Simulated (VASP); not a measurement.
A run of VASP 6.6.1 is set up as follows.

The input INCAR:

```
SYSTEM = Si
PREC = Accurate ; ENCUT = 520
EDIFF = 1E-7 ; ISMEAR = 1
SIGMA = 0.05 ; LREAL = .FALSE.
LASPH = .TRUE. ; NELM = 100
ALGO = Normal ; ISIF = 2
LWAVE = .FALSE. ; LCHARG = .TRUE.
GGA = PE ; LELF = .TRUE.
LVHAR = .TRUE. ; NBANDS = 11
```

KPOINTS

```
Automatic mesh
0
G
  13 13 7
  0 0 0
```

File POSCAR:

```
Si
1.0
    2.4440000000      0.0000000000      0.0000000000
   -1.2220000000      2.1165660000      0.0000000000
    0.0000000000      0.0000000000      4.1520000000
Si
2
Direct
    0.3333333333      0.6666666667      0.2500000000
    0.6666666667      0.3333333333      0.7500000000
```

Potentials or basis: VASP PAW PBE potentials, release 64 (Si).

Run with:

```console
$ cat potpaw_PBE.64/Si/POTCAR > POTCAR
$ mpirun -np 1 vasp_std > vasp.out
```

Task: Predict the pressure.

Result: 49.2 GPa.

Task: Estimate the band gap on the k mesh.

Result: None (metal or under the smearing width).

Stress tensor (GPa, compression positive):
```
50.22  0.00  0.00
 0.00 50.22  0.00
 0.00  0.00 47.24
```

Caveat: the pressure on the cell as given is tens of GPa.

The PBE single point behind this (2 atoms in its input) needed 7.2 s of wall time on one MPI rank of Intel Xeon 6975P-C (Granite Rapids). The host was shared with other jobs.
